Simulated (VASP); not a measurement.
# A VASP study of VO2 (PBEsol + U): structure first, properties next, part 8 of 14

What structure does VO2 take at this level, and what are its properties? The start is a cell from a database of measured crystal structures.

VASP 6.6.1, plane waves and PAW; the level of theory is named at each step.

Still holding for the runs below: The magnetic order is the lowest of the few collinear ones that converged above; longer or canted patterns were not tried.

So far, gap on the k-mesh (eV): step 2 (magnetic order: ferromagnetic) 1.48; step 3 (magnetic order: antiferromagnetic within the cell) 1.76; step 6 (magnetic order: antiferromagnetic, q = (1/2, 1/2, 0)) 1.57; step 9 (full relaxation (PBEsol + U)) 1.29.

The database entry behind the starting cell differs from later determinations by our own check (a about 0.6 % short), so it need not match the best structure at ambient conditions.

### Step 10. Second relaxation

Level of this step: PBEsol, DFT+U (V d 5 eV), spin-polarised from a ferromagnetic start; plane waves and PAW (V_sv, O) (VASP).

A relaxation keeps the plane waves of the cell it began with, so it is repeated from the new cell, on a basis made for it. The mesh changes with the cell too.

INCAR reads:

```
SYSTEM = VO2
PREC = Accurate
ENCUT = 520
EDIFF = 1E-06
NELM = 100
ISMEAR = 0
SIGMA = 0.05
LREAL = .FALSE.
ALGO = Normal
GGA = PS
NBANDS = 36
ISPIN = 2
MAGMOM = 1.07 1.07 -0.05 -0.05 -0.05 -0.05
LDAU = .TRUE.
LDAUTYPE = 2
LDAUL = 2 -1
LDAUU = 5 0
LDAUJ = 0 0
LDAUPRINT = 1
LASPH = .TRUE.
LMAXMIX = 4
LORBIT = 11
LWAVE = .FALSE.
LCHARG = .FALSE.
KPAR = 8
IBRION = 2
NSW = 60
ISIF = 3
EDIFFG = -0.01
```

POSCAR reads:

```
VO2
1.0
    4.4768614233      0.0000000000      0.0000000000
    0.0000000000      4.4768614233      0.0000000000
    0.0000000000      0.0000000000      3.0177816743
V O
2 4
Direct
    0.0000000000      0.0000000000      0.0000000000
    0.5000000000      0.5000000000      0.5000000000
    0.3003411470      0.3003411470      0.0000000000
    0.1996588530      0.8003411470      0.5000000000
    0.6996588530      0.6996588530      0.0000000000
    0.8003411470      0.1996588530      0.5000000000
```

KPOINTS reads:

```
Automatic mesh
0
Gamma
5 5 7
0 0 0
```

PAW data sets: V_sv and O (PBE family, release 64).

The run is started by

```bash
> mpirun -np 8 vasp_std
```

Output:

```text
[... set-up lines as in an earlier step ...]
 entering main loop
       N       E                     dE             d eps       ncg     rms          rms(c)
DAV:   1     0.635069022711E+03    0.63507E+03   -0.26905E+04  3472   0.150E+03
DAV:   2    -0.926595967683E+01   -0.64433E+03   -0.60320E+03  3644   0.477E+02
DAV:   3    -0.619196213314E+02   -0.52654E+02   -0.51849E+02  3816   0.144E+02
DAV:   4    -0.627758482651E+02   -0.85623E+00   -0.85416E+00  3932   0.193E+01
DAV:   5    -0.627853899471E+02   -0.95417E-02   -0.95380E-02  3844   0.207E+00    0.446E+01
DAV:   6    -0.480228451397E+02    0.14763E+02   -0.72711E+01  3988   0.776E+01    0.222E+01
DAV:   7    -0.470762453272E+02    0.94660E+00   -0.25041E+01  3660   0.529E+01    0.191E+01
DAV:   8    -0.466110004004E+02    0.46524E+00   -0.20523E+00  3672   0.138E+01    0.890E+00
DAV:   9    -0.463836647042E+02    0.22734E+00   -0.79106E-01  3924   0.101E+01    0.237E+00
DAV:  10    -0.464764020760E+02   -0.92737E-01   -0.13768E-01  3668   0.302E+00    0.172E+00
DAV:  11    -0.464950747101E+02   -0.18673E-01   -0.21240E-02  3816   0.131E+00    0.507E-01
DAV:  12    -0.464963911797E+02   -0.13165E-02   -0.95021E-03  3844   0.821E-01    0.194E-01
DAV:  13    -0.464964685485E+02   -0.77369E-04   -0.48054E-04  3736   0.187E-01    0.103E-01
DAV:  14    -0.464966099967E+02   -0.14145E-03   -0.27836E-04  3652   0.121E-01    0.406E-02
DAV:  15    -0.464966209460E+02   -0.10949E-04   -0.26162E-05  3912   0.491E-02    0.242E-02
DAV:  16    -0.464966263134E+02   -0.53674E-05   -0.10730E-05  3424   0.304E-02    0.721E-03
DAV:  17    -0.464966269095E+02   -0.59605E-06   -0.10267E-06  2328   0.861E-03
   1 F= -.46496627E+02 E0= -.46496627E+02  d E =-.464966E+02  mag=     2.0000
 curvature:   0.00 expect dE= 0.000E+00 dE for cont linesearch  0.000E+00
 trial: gam= 0.00000 g(F)=  0.703E-05 g(S)=  0.934E-04 ort = 0.000E+00 (trialstep = 0.100E+01)
 search vector abs. value=  0.100E-03
 bond charge predicted
       N       E                     dE             d eps       ncg     rms          rms(c)
DAV:   1    -0.464974479907E+02   -0.82168E-03   -0.23177E-02  3484   0.142E+00    0.313E-01
DAV:   2    -0.464968163178E+02    0.63167E-03   -0.20670E-03  3480   0.521E-01    0.113E-01
DAV:   3    -0.464966872858E+02    0.12903E-03   -0.55432E-04  3904   0.204E-01    0.860E-02
DAV:   4    -0.464966435136E+02    0.43772E-04   -0.15984E-04  3496   0.136E-01    0.196E-02
DAV:   5    -0.464966407580E+02    0.27556E-05   -0.11558E-05  3716   0.256E-02    0.102E-02
DAV:   6    -0.464966397256E+02    0.10324E-05   -0.14836E-06  2412   0.114E-02    0.483E-03
DAV:   7    -0.464966395983E+02    0.12732E-06   -0.88663E-07  1784   0.661E-03
   2 F= -.46496640E+02 E0= -.46496640E+02  d E =-.126888E-04  mag=     2.0000
 trial-energy change:   -0.000013  1 .order   -0.000011   -0.000100    0.000079
 step:   0.5599(harm=  0.5599)  dis= 0.00012  next Energy=   -46.496655 (dE=-0.281E-04)
 bond charge predicted
       N       E                     dE             d eps       ncg     rms          rms(c)
DAV:   1    -0.464968127767E+02   -0.17305E-03   -0.44875E-03  3488   0.622E-01    0.138E-01
DAV:   2    -0.464966884623E+02    0.12431E-03   -0.39525E-04  3480   0.226E-01    0.489E-02
DAV:   3    -0.464966645938E+02    0.23868E-04   -0.10779E-04  3900   0.883E-02    0.379E-02
DAV:   4    -0.464966564764E+02    0.81175E-05   -0.30307E-05  3480   0.600E-02    0.859E-03
DAV:   5    -0.464966563593E+02    0.11708E-06   -0.22019E-06  2956   0.114E-02
   3 F= -.46496656E+02 E0= -.46496656E+02  d E =-.294498E-04  mag=     2.0000
 curvature:  -0.28 expect dE=-0.282E-05 dE for cont linesearch -0.370E-09
 trial: gam= 0.10405 g(F)=  0.412E-05 g(S)=  0.596E-05 ort =-0.364E-06 (trialstep = 0.912E+00)
 search vector abs. value=  0.111E-04
 reached required accuracy - stopping structural energy minimisation
```

Elapsed: 39 s, on 8 MPI ranks of AMD EPYC 7R43, shared host; peak memory 2 GiB; 4.9 min of CPU time.

OUTCAR, selected parts (step 10):

```text
   k-points           NKPTS =     24   k-points in BZ     NKDIM =     24   number of bands    NBANDS=     36

   ENCUT  =  520.0 eV  38.22 Ry    6.18 a.u.   8.32  8.32  5.61*2*pi/ulx,y,z

   NELECT =      50.0000    total number of electrons

atom =   1  type =  1  l = 2

 onsite density matrix

spin component  1

  0.5454  0.0000  0.2543  0.0000  0.0000
  0.0000  0.2127  0.0000 -0.0798  0.0000
  0.2543  0.0000  0.7727  0.0000  0.0000
  0.0000 -0.0798  0.0000  0.2127  0.0000
  0.0000  0.0000  0.0000  0.0000  0.1569

spin component  2

  0.2271  0.0000 -0.1169  0.0000 -0.0000
  0.0000  0.1825  0.0000 -0.0805  0.0000
 -0.1169  0.0000  0.1298  0.0000  0.0000
  0.0000 -0.0805  0.0000  0.1825  0.0000
 -0.0000  0.0000  0.0000  0.0000  0.1143

 occupancies and eigenvectors

  o =  0.0519  v =  0.0000  0.0000  0.0000  0.0000  0.0000 -0.5549  0.0000 -0.8319  0.0000  0.0000      0.0000  0.0000  0.0000  0.0000  0.0000  0.0000  0.0000  0.0000  0.0000  0.0000
  o =  0.1020  v =  0.0000  0.0000  0.0000  0.0000  0.0000 -0.0000 -0.7071 -0.0000 -0.7071  0.0000      0.0000  0.0000  0.0000  0.0000  0.0000  0.0000  0.0000  0.0000  0.0000  0.0000
  o =  0.1143  v =  0.0000  0.0000  0.0000  0.0000  0.0000  0.0000  0.0000  0.0000  0.0000  1.0000      0.0000  0.0000  0.0000  0.0000  0.0000  0.0000  0.0000  0.0000  0.0000  0.0000
  o =  0.1329  v =  0.0000  0.7071  0.0000  0.7071  0.0000  0.0000  0.0000  0.0000  0.0000  0.0000      0.0000  0.0000  0.0000  0.0000  0.0000  0.0000  0.0000  0.0000  0.0000  0.0000
  o =  0.1569  v =  0.0000 -0.0000 -0.0000  0.0000  1.0000  0.0000  0.0000  0.0000  0.0000  0.0000      0.0000  0.0000  0.0000  0.0000  0.0000  0.0000  0.0000  0.0000  0.0000  0.0000
  o =  0.2630  v =  0.0000  0.0000  0.0000  0.0000  0.0000 -0.0000 -0.7071 -0.0000  0.7071  0.0000      0.0000  0.0000  0.0000  0.0000  0.0000  0.0000  0.0000  0.0000  0.0000  0.0000
  o =  0.2925  v =  0.0000  0.7071  0.0000 -0.7071  0.0000  0.0000  0.0000  0.0000  0.0000  0.0000      0.0000  0.0000  0.0000  0.0000  0.0000  0.0000  0.0000  0.0000  0.0000  0.0000
  o =  0.3051  v =  0.0000  0.0000  0.0000  0.0000  0.0000 -0.8319  0.0000  0.5549 -0.0000  0.0000      0.0000  0.0000  0.0000  0.0000  0.0000  0.0000  0.0000  0.0000  0.0000  0.0000
  o =  0.3805  v = -0.8391  0.0000  0.5440  0.0000  0.0000  0.0000  0.0000  0.0000  0.0000  0.0000      0.0000  0.0000  0.0000  0.0000  0.0000  0.0000  0.0000  0.0000  0.0000  0.0000
  o =  0.9375  v = -0.5440  0.0000 -0.8391  0.0000 -0.0000  0.0000  0.0000  0.0000  0.0000  0.0000      0.0000  0.0000  0.0000  0.0000  0.0000  0.0000  0.0000  0.0000  0.0000  0.0000

atom =   2  type =  1  l = 2

 onsite density matrix

spin component  1

  0.5454  0.0000 -0.2543  0.0000  0.0000
  0.0000  0.2127  0.0000  0.0798  0.0000
 -0.2543  0.0000  0.7727  0.0000  0.0000
  0.0000  0.0798  0.0000  0.2127  0.0000
  0.0000  0.0000  0.0000  0.0000  0.1569

spin component  2

  0.2271  0.0000  0.1169  0.0000 -0.0000
  0.0000  0.1825  0.0000  0.0805  0.0000
  0.1169  0.0000  0.1298  0.0000  0.0000
  0.0000  0.0805  0.0000  0.1825  0.0000
 -0.0000  0.0000  0.0000  0.0000  0.1143

 occupancies and eigenvectors

  o =  0.0519  v =  0.0000  0.0000  0.0000  0.0000  0.0000 -0.5549 -0.0000  0.8319  0.0000 -0.0000      0.0000  0.0000  0.0000  0.0000  0.0000  0.0000  0.0000  0.0000  0.0000  0.0000
  o =  0.1020  v =  0.0000  0.0000  0.0000  0.0000  0.0000  0.0000  0.7071  0.0000 -0.7071 -0.0000      0.0000  0.0000  0.0000  0.0000  0.0000  0.0000  0.0000  0.0000  0.0000  0.0000
  o =  0.1143  v =  0.0000  0.0000  0.0000  0.0000  0.0000 -0.0000  0.0000  0.0000  0.0000  1.0000      0.0000  0.0000  0.0000  0.0000  0.0000  0.0000  0.0000  0.0000  0.0000  0.0000
  o =  0.1329  v =  0.0000  0.7071  0.0000 -0.7071  0.0000  0.0000  0.0000  0.0000  0.0000  0.0000      0.0000  0.0000  0.0000  0.0000  0.0000  0.0000  0.0000  0.0000  0.0000  0.0000
  o =  0.1569  v =  0.0000  0.0000  0.0000  0.0000 -1.0000  0.0000  0.0000  0.0000  0.0000  0.0000      0.0000  0.0000  0.0000  0.0000  0.0000  0.0000  0.0000  0.0000  0.0000  0.0000
  o =  0.2630  v =  0.0000  0.0000  0.0000  0.0000  0.0000  0.0000 -0.7071  0.0000 -0.7071  0.0000      0.0000  0.0000  0.0000  0.0000  0.0000  0.0000  0.0000  0.0000  0.0000  0.0000
  o =  0.2925  v =  0.0000 -0.7071  0.0000 -0.7071 -0.0000  0.0000  0.0000  0.0000  0.0000  0.0000      0.0000  0.0000  0.0000  0.0000  0.0000  0.0000  0.0000  0.0000  0.0000  0.0000
  o =  0.3051  v =  0.0000  0.0000  0.0000  0.0000  0.0000 -0.8319 -0.0000 -0.5549  0.0000 -0.0000      0.0000  0.0000  0.0000  0.0000  0.0000  0.0000  0.0000  0.0000  0.0000  0.0000
  o =  0.3805  v = -0.8391  0.0000 -0.5440  0.0000 -0.0000  0.0000  0.0000  0.0000  0.0000  0.0000      0.0000  0.0000  0.0000  0.0000  0.0000  0.0000  0.0000  0.0000  0.0000  0.0000
  o =  0.9375  v = -0.5440 -0.0000  0.8391  0.0000  0.0000  0.0000  0.0000  0.0000  0.0000  0.0000      0.0000  0.0000  0.0000  0.0000  0.0000  0.0000  0.0000  0.0000  0.0000  0.0000

 E-fermi :   5.2637

 spin component 1
 k-point     1 :       0.0000    0.0000    0.0000
  band No.  band energies     occupation
    ...
     22       3.3856      1.00000
     23       4.0630      1.00000
     24       4.4896      1.00000
     25       4.4896      1.00000
     26       5.0541      1.00000
     27       6.5128      0.00000
     28       6.6276      0.00000
     29       6.6276      0.00000
     30       7.3929      0.00000
     31       8.6905      0.00000
    ...

 k-point     2 :       0.2000    0.0000    0.0000
  band No.  band energies     occupation
    ...
     22       3.5148      1.00000
     23       3.7262      1.00000
     24       3.9550      1.00000
     25       4.3070      1.00000
     26       4.8764      1.00000
     27       6.8058      0.00000
     28       6.8072      0.00000
     29       6.9162      0.00000
     30       7.8904      0.00000
     31       8.4984      0.00000
    ...

  Total       -0.0188040     -0.0188040      0.0058525     -0.0000000      0.0000000      0.0000000
  in kB       -0.4977422     -0.4977422      0.1549161     -0.0000000      0.0000000      0.0000000
  external PRESSURE =      -0.2801895 kB  Pullay stress =       0.0000000 kB

 POSITION                                       TOTAL-FORCE (eV/Angst)
 -----------------------------------------------------------------------------------
      0.00000      0.00000      0.00000        -0.000000     -0.000000     -0.000000
      2.23877      2.23877      1.50955         0.000000     -0.000000     -0.000000
      1.34491      1.34491      0.00000         0.003269      0.003269      0.000000
      0.89387      3.58368      1.50955        -0.003269      0.003269     -0.000000
      3.13264      3.13264      0.00000        -0.003269     -0.003269     -0.000000
      3.58368      0.89387      1.50955         0.003269     -0.003269     -0.000000
 -----------------------------------------------------------------------------------
    total drift:                                0.000000      0.000000      0.000000

  FREE ENERGIE OF THE ION-ELECTRON SYSTEM (eV)
  ---------------------------------------------------
  free  energy   TOTEN  =       -46.4966563593 eV

  energy  without entropy=      -46.4966563593  energy(sigma->0) =      -46.49665636

 magnetization (x)
# of ion       s       p       d       tot
------------------------------------------
    1        0.014   0.013   1.061   1.089
    2        0.014   0.013   1.061   1.089
    3       -0.002  -0.054   0.000  -0.056
    4       -0.002  -0.054   0.000  -0.056
    5       -0.002  -0.054   0.000  -0.056
    6       -0.002  -0.054   0.000  -0.056
--------------------------------------------------
tot          0.019  -0.188   2.123   1.954

[... 4 parts as in an earlier step ...]

[... 17 further parts left out ...]
```

Little changed from the start: no atom moved by 0.005 Å and no cell edge by 0.1 %.

A gap read on the k-mesh alone can miss the band edges.

This step gave:

```
irreducible k points            : 24
free energy (TOTEN)             : -46.50 eV
Fermi energy                    : 5.264 eV
pressure                        : -0.02802 GPa
conduction bottom at k          : 0.4, 0, 0.4286
SCF cycles over all ionic steps : 29
gap on the k-mesh               : 1.246 eV
least direct gap on the k-mesh  : 1.459 eV
```

It ends with a largest force of 0.005 eV/Å and a pressure of -0.03 GPa. The volume moved by only 0.07 %, so the volume is settled.

(Continued in part 9 of 14.)

[Lines on the potential files, build, host, timing and source positions are cut from VASP's logs without a mark.]

[Logs are printed without paths, hosts, clocks, repeated set-up lines and the standing remarks that a program may print on its own settings, such as how far it seeks lower states.]

[Hosts, paths, dates, database ids (printed as entryN), source tags and the programs' standing remarks are cut or masked in the printed files.]

[A measured line is paired with the nearest computed mode of its activity, which favours agreement.]

[In band tables of VASP the shares of atoms and orbitals are scaled to a sum of 1 inside the atoms' spheres.]
